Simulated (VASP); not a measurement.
# Ga2Os (Fddd) in VASP: notebook

Ga2Os is run at these levels: r2SCAN; tasks: single point.

All numbers are computed with VASP 6.6.1; they aren't measurements. Logs are shortened: lines on timing, memory, paths and dates and some standing lists are left out, and cuts for length are marked.

### Step 1. The cell of the first run

Symmetry: Fddd, No. 70, orthorhombic system. The conventional cell has a = 4.813 Å, b = 8.498 Å, c = 8.789 Å, α = 90.00°, β = 90.00°, γ = 90.00°. Ga (site symmetry 2) has 5 Os at 2.60 to 2.82 Å and 9 Ga at 2.61 to 3.28 Å within 3.4 Å. Os (site symmetry 222) has 10 Ga at 2.60 to 2.82 Å and 4 Os at 3.28 Å within 3.4 Å.

### Step 2. Single point, r2SCAN (14.98 Å³/atom)

POSCAR

```
Ga2Os
1.0
    0.0000000000      4.2487777575      4.3946190081
    2.4065198383      0.0000000000      4.3946190081
    2.4065198383      4.2487777575      0.0000000000
Ga Os
4 2
Direct
    0.0816639595      0.4183360405      0.0816639595
    0.4183360405      0.0816639595      0.4183360405
    0.1683360405      0.8316639595      0.1683360405
    0.8316639595      0.1683360405      0.8316639595
    0.7500000000      0.7500000000      0.7500000000
    0.5000000000      0.5000000000      0.5000000000
```

INCAR.step1

```
PREC = Accurate ; ENCUT = 520
ISMEAR = 0 ; SIGMA = 0.02
LREAL = False ; LASPH = True
NELM = 80 ; NBANDS = 43
GGA = PE ; ALGO = Normal
EDIFF = 1E-4 ; LWAVE = True
LCHARG = False
```

INCAR.step2

```
PREC = Accurate ; ENCUT = 520
EDIFF = 1E-7 ; ISMEAR = 0
SIGMA = 0.02 ; LREAL = False
LASPH = True ; NELM = 80
ALGO = Normal ; ISIF = 2
LWAVE = False ; LCHARG = False
METAGGA = R2SCAN ; LMIXTAU = True
NBANDS = 43 ; ISTART = 1
```

KPOINTS

```
regular mesh
0
Gamma
  8 8 8
```

Potentials or basis: VASP PAW PBE potentials, release 64 (Ga_d, Os).

Started as:

```sh
> cat potpaw_PBE.64/Ga_d/POTCAR potpaw_PBE.64/Os/POTCAR > POTCAR
> cp INCAR.step1 INCAR
> mpirun -np 1 vasp_std > vasp.out
> cp INCAR.step2 INCAR
> mpirun -np 1 vasp_std > vasp.out
```

OUTCAR:

```text
PREC = Accurate
   ENCUT = 520
   EDIFF = 1E-7
   ISMEAR = 0
   LREAL = False
   LASPH = True
   NELM = 80
   ISIF = 2
   METAGGA = R2SCAN
   ISTART = 1

 ion  position               nearest neighbor table
   1  0.082  0.418  0.082-   6 2.60   6 2.60   3 2.61   3 2.61   2 2.78   2 2.78   5 2.80   5 2.80
                             5 2.82   2 2.86
   2  0.418  0.082  0.418-   6 2.60   6 2.60   4 2.61   4 2.61   1 2.78   1 2.78   5 2.80   5 2.80
                             5 2.82   1 2.86
   3  0.168  0.832  0.168-   5 2.60   5 2.60   1 2.61   1 2.61   4 2.78   4 2.78   6 2.80   6 2.80
                             6 2.82   4 2.86
   4  0.832  0.168  0.832-   5 2.60   5 2.60   2 2.61   2 2.61   3 2.78   3 2.78   6 2.80   6 2.80
                             6 2.82   3 2.86
   5  0.750  0.750  0.750-   4 2.60   3 2.60   4 2.60   3 2.60   2 2.80   2 2.80   1 2.80   1 2.80
                             1 2.82   2 2.82   6 3.28   6 3.28   6 3.28   6 3.28
   6  0.500  0.500  0.500-   1 2.60   2 2.60   1 2.60   2 2.60   3 2.80   3 2.80   4 2.80   4 2.80
                             3 2.82   4 2.82   5 3.28   5 3.28   5 3.28   5 3.28

  LATTYP: Found a face centered orthorhombic cell.
 ALAT       =     4.8130396766
 B/A-ratio  =     1.7655278340
 C/A-ratio  =     1.8261303889

  Lattice vectors:

 A1 = (   0.0000000000,   4.2487777575,   4.3946190081)
 A2 = (   2.4065198383,   0.0000000000,   4.3946190081)
 A3 = (   2.4065198383,   4.2487777575,   0.0000000000)

Analysis of symmetry for initial positions (statically):
=====================================================================
 Subroutine PRICEL returns:
 Original cell was already a primitive cell.

 Routine SETGRP: Setting up the symmetry group for a
 face centered orthorhombic supercell.

 Subroutine GETGRP returns: Found  8 space group operations
 (whereof  4 operations were pure point group operations)
 out of a pool of  8 trial point group operations.

The static configuration has the point symmetry D_2 .
 The point group associated with its full space group is D_2h.

Analysis of symmetry for dynamics (positions and initial velocities):
=====================================================================
 Subroutine PRICEL returns:
 Original cell was already a primitive cell.

 Routine SETGRP: Setting up the symmetry group for a
 face centered orthorhombic supercell.

 Subroutine GETGRP returns: Found  8 space group operations
 (whereof  4 operations were pure point group operations)
 out of a pool of  8 trial point group operations.

The dynamic configuration has the point symmetry D_2 .
 The point group associated with its full space group is D_2h.

 Subroutine INISYM returns: Found  8 space group operations
 (whereof  4 operations are pure point group operations),
[... 111 lines left out ...]
   ISYM   =      2    0-nonsym 1-usesym 2-fastsym
   POTIM  = 0.5000    time-step for ionic-motion
   TEBEG  =    0.0;   TEEND  =   0.0 temperature during run
   PSTRESS=    0.0 pullay stress
   NELECT =      68.0000    total number of electrons
   NUPDOWN=      -1.0000    fix difference up-down
   EMIN   =  10.00;   EMAX   =-10.00  energy-range for DOS
   EFERMI =   0.00;   METHOD = LEGACY
   ISMEAR =     0;   SIGMA  =   0.02  broadening in eV -4-tet -1-fermi 0-gaus
   EFERMI_NEDOS =   21; number of points for ismear=-14 and -15
   IALGO  =     38    algorithm
   IMIX   =      4    mixing-type and parameters
     AMIX     =   0.40;   BMIX     =  1.00
     AMIX_MAG =   1.60;   BMIX_MAG =  1.00
  volume/ion in A,a.u.               =      14.98       101.08
  Fermi-wavevector in a.u.,A,eV,Ry     =   1.491796  2.819087 30.279176  2.225457
  Thomas-Fermi vector in A             =   2.604406
   LORBIT       =      0    0 simple, 1 ext, 2 COOP (PROOUT), +10 PAW based schemes
   METAGGA = R2SCAN    functional components
   LHFCALC =     F    Hartree Fock is set to
   AEXX    =    0.0000 exact exchange contribution
   IVDW    =     0    specifies the selected vdW correction
   LEPSILON=     F    determine dielectric tensor
   LRPA    =     F    only Hartree local field effects (RPA)
 non-spin polarized calculation
 Gauss-broadening in eV      SIGMA  =   0.02
  energy-cutoff  :      520.00
  volume of cell :       89.87
 maximum number of plane-waves:      2439
 NGX is ok and might be reduce to    48
   NGX = 23   NGY = 19   NGZ = 19

 number of electron      68.0000004 magnetization

 Free energy of the ion-electron system (eV)
  ---------------------------------------------------
  ext. energy  EPLUGINS =         0.00000000
  ---------------------------------------------------
  free energy    TOTEN  =      -152.93589404 eV

  energy without entropy =     -152.93589404  energy(sigma->0) =     -152.93589404

 E-fermi :   7.4716     XC(G=0): -14.0095

 val. band max:        7.3244619541   @ k =   0.0000   0.0000   0.0000
 cond. band min:       8.2021335824   @ k =   0.5000  -0.0000   0.0000
 fundamental gap:      0.8776716282
 Fermi energy:         7.4716310106

 k-point     1 :       0.0000    0.0000    0.0000
  band No.  band energies     occupation
      1      -8.0373      2.00000
      2      -7.9934      2.00000
      3      -7.9610      2.00000
      4      -7.8981      2.00000
      5      -7.8437      2.00000
      6      -7.8145      2.00000
[... 1093 lines left out ...]
     42      13.1348      0.00000
     43      14.8259      0.00000

 [... further k-points ...]

------------------------ aborting loop because EDIFF is reached ----------------------------------------

  FORCE on cell =-STRESS in cart. coord.  units (eV):
  Direction    XX          YY          ZZ          XY          YZ          ZX
  --------------------------------------------------------------------------------------
  -------------------------------------------------------------------------------------
  Total       -5.5086175     -5.5215021     -5.4277033      0.0000000      0.0000000      0.0000000
  in kB      -98.2083730    -98.4380815    -96.7658227      0.0000000      0.0000000      0.0000000
  external PRESSURE =     -97.8040924 kB  Pullay stress =       0.0000000 kB

 VOLUME and BASIS-vectors are now :
 -----------------------------------------------------------------------------
  energy-cutoff  :      520.00
  volume of cell :       89.87
      direct lattice vectors                 reciprocal lattice vectors
     0.000000000  4.248777758  4.394619008    -0.207768908  0.117680902  0.113775506
     2.406519838  0.000000000  4.394619008     0.207768908 -0.117680902  0.113775506
     2.406519838  4.248777758  0.000000000     0.207768908  0.117680902 -0.113775506

 POSITION                                       TOTAL-FORCE (eV/Angst)
 -----------------------------------------------------------------------------------
      1.20326      0.69394      2.19731         0.000000      0.000054     -0.000000
      1.20326      3.55483      2.19731        -0.000000     -0.000054      0.000000
      2.40652      1.43044      4.39462        -0.000000     -0.000054     -0.000000
      2.40652      7.06711      4.39462         0.000000      0.000054     -0.000000
      3.60978      6.37317      6.59193         0.000000     -0.000000     -0.000000
      2.40652      4.24878      4.39462         0.000000     -0.000000      0.000000
 -----------------------------------------------------------------------------------
    total drift:                                0.000000      0.000000      0.000000

  FREE ENERGIE OF THE ION-ELECTRON SYSTEM (eV)
  ---------------------------------------------------
  free  energy   TOTEN  =      -152.9358940385 eV

  energy  without entropy=     -152.9358940385  energy(sigma->0) =     -152.93589404
```

OUTCAR.step1:

```text
PREC = Accurate
   ENCUT = 520
   ISMEAR = 0
   LREAL = False
   LASPH = True
[... 1350 lines left out ...]
      2.40652      1.43044      4.39462        -0.000000     -0.027208     -0.000000
      2.40652      7.06711      4.39462        -0.000000      0.027208     -0.000000
      3.60978      6.37317      6.59193         0.000000     -0.000000      0.000000
      2.40652      4.24878      4.39462        -0.000000     -0.000000      0.000000
 -----------------------------------------------------------------------------------
    total drift:                                0.000000      0.000000      0.000000

  FREE ENERGIE OF THE ION-ELECTRON SYSTEM (eV)
  ---------------------------------------------------
  free  energy   TOTEN  =       -35.0160114552 eV

  energy  without entropy=      -35.0160114552  energy(sigma->0) =      -35.01601146
```

Run time: 35 min. Hardware: 1 thread of Intel Xeon 8259CL, shared host; peak memory 0.48 GiB.

Results:

```yaml
Free_energy: -152.9359 eV
Pressure: -9.8 GPa
Band_gap_on_the_k_mesh: 0.88 eV (least direct gap 1.02 eV)
```

Stress tensor (GPa, compression positive):
```
-9.82  0.00  0.00
 0.00 -9.84  0.00
 0.00  0.00 -9.68
```

Levels at points of the mesh, in eV from the valence-band top:
```tsv
k point	band 30	band 31	band 32	band 33	band 34	band 35	band 36	band 37	band 38	band 39
(0.00, 0.00, 0.00)	-2.65	-1.66	-1.65	-0.42	0.00	2.21	3.28	3.29	3.38	3.63
(0.50, 0.00, 0.00)	-1.97	-1.91	-1.50	-0.39	-0.15	0.88	1.35	2.03	3.72	4.75
(0.50, 0.50, 0.00)	-2.68	-1.28	-1.28	-0.86	-0.86	2.87	2.87	3.25	3.25	3.49
(0.50, 0.00, 0.50)	-2.52	-2.08	-2.08	-0.59	-0.59	2.48	2.48	2.82	2.82	3.54
(0.00, 0.50, 0.50)	-2.29	-2.02	-2.02	-0.68	-0.68	1.11	1.11	4.22	4.22	5.91
```

Caveat: the cell stands under tension; the PAW data sets were made with another functional, which shifts forces and pressure a little; spin-orbit coupling is left out, which moves the levels of the heavy elements. A k mesh can miss the band edges.

### Step 3. Single point, r2SCAN

This run uses another cell than the first one, of 13.50 Å³/atom.

POSCAR

```
Ga2Os
1.0
    0.0000000000      4.0428116443      4.3118881994
    2.3238060458      0.0000000000      4.3118881994
    2.3238060458      4.0428116443      0.0000000000
Ga Os
4 2
Direct
    0.0832527787      0.4167472213      0.0832527787
    0.4167472213      0.0832527787      0.4167472213
    0.1667472213      0.8332527787      0.1667472213
    0.8332527787      0.1667472213      0.8332527787
    0.7500000000      0.7500000000      0.7500000000
    0.5000000000      0.5000000000      0.5000000000
```

INCAR.step1

```
SYSTEM = Ga2Os
PREC     = Accurate       ! precision mode
ENCUT    = 520            ! plane-wave cutoff, eV
ISMEAR   = 0              ! smearing method
SIGMA    = 0.02           ! smearing width, eV
LREAL    = .False.        ! projectors in reciprocal space
LASPH    = .True.         ! aspherical terms in the spheres
NELM     = 100            ! most SCF steps
NBANDS   = 43             ! bands
GGA      = PE             ! functional
ALGO     = Normal         ! electronic algorithm
EDIFF    = 1E-4           ! SCF threshold, eV
LWAVE    = .True.         ! write WAVECAR
LCHARG   = .False.        ! write CHGCAR
```

INCAR.step2

```
SYSTEM = Ga2Os
PREC     = Accurate       ! precision mode
ENCUT    = 520            ! plane-wave cutoff, eV
EDIFF    = 1E-6           ! SCF threshold, eV
ISMEAR   = 0              ! smearing method
SIGMA    = 0.02           ! smearing width, eV
LREAL    = .False.        ! projectors in reciprocal space
LASPH    = .True.         ! aspherical terms in the spheres
NELM     = 100            ! most SCF steps
ALGO     = Normal         ! electronic algorithm
ISIF     = 2              ! what is computed and relaxed
LWAVE    = .False.        ! write WAVECAR
LCHARG   = .True.         ! write CHGCAR
METAGGA  = R2SCAN         ! meta-GGA
LMIXTAU  = .True.       
LELF     = .True.         ! ELF
LVHAR    = .True.       
NBANDS   = 43             ! bands
ISTART   = 1
```

KPOINTS

```
regular mesh
0
Gamma
  8 8 8
  0 0 0
```

Potentials or basis: VASP PAW PBE potentials, release 64 (Ga_d, Os).

Started as:

```sh
> cat potpaw_PBE.64/Ga_d/POTCAR potpaw_PBE.64/Os/POTCAR > POTCAR
> cp INCAR.step1 INCAR
> mpirun -np 1 vasp_std > vasp.out
> cp INCAR.step2 INCAR
> mpirun -np 1 vasp_std > vasp.out
```

Wall time 14 min (1 thread of Intel Xeon Platinum 8488C (Sapphire Rapids), shared host); peak memory 0.43 GiB.

Results (log left out):

```yaml
Free_energy: -152.9799 eV
Pressure: 10.4 GPa
Largest_force: 0.006 eV/Å
Band_gap_on_the_k_mesh: 0.97 eV (least direct gap 1.11 eV)
```

Forces on the atoms (eV/Å):
```
Ga   0.000  0.006  0.000
Ga   0.000 -0.006  0.000
Ga   0.000 -0.006  0.000
Ga   0.000  0.006  0.000
Os   0.000  0.000  0.000
Os   0.000  0.000  0.000
```

Stress tensor (GPa, compression positive):
```
10.35  0.00  0.00
 0.00 10.34  0.00
 0.00  0.00 10.52
```

Levels at points of the mesh, in eV from the valence-band top:
| k point | band 32 | band 33 | band 34 | band 35 | band 36 | band 37 |
| --- | --- | --- | --- | --- | --- | --- |
| (0.00, 0.00, 0.00) | -1.60 | -0.49 | 0.00 | 2.53 | 3.60 | 3.84 |
| (0.50, 0.00, 0.00) | -1.80 | -0.48 | -0.14 | 0.97 | 1.40 | 2.46 |
| (0.50, 0.50, 0.00) | -1.37 | -1.09 | -1.09 | 3.32 | 3.32 | 3.67 |
| (0.50, 0.00, 0.50) | -2.40 | -0.66 | -0.66 | 2.75 | 2.75 | 3.12 |
| (0.00, 0.50, 0.50) | -2.32 | -0.82 | -0.82 | 1.25 | 1.25 | 4.74 |

Caveat: the cell stands under pressure; the PAW data sets were made with another functional, which shifts forces and pressure a little; spin-orbit coupling is left out, which moves the levels of the heavy elements.
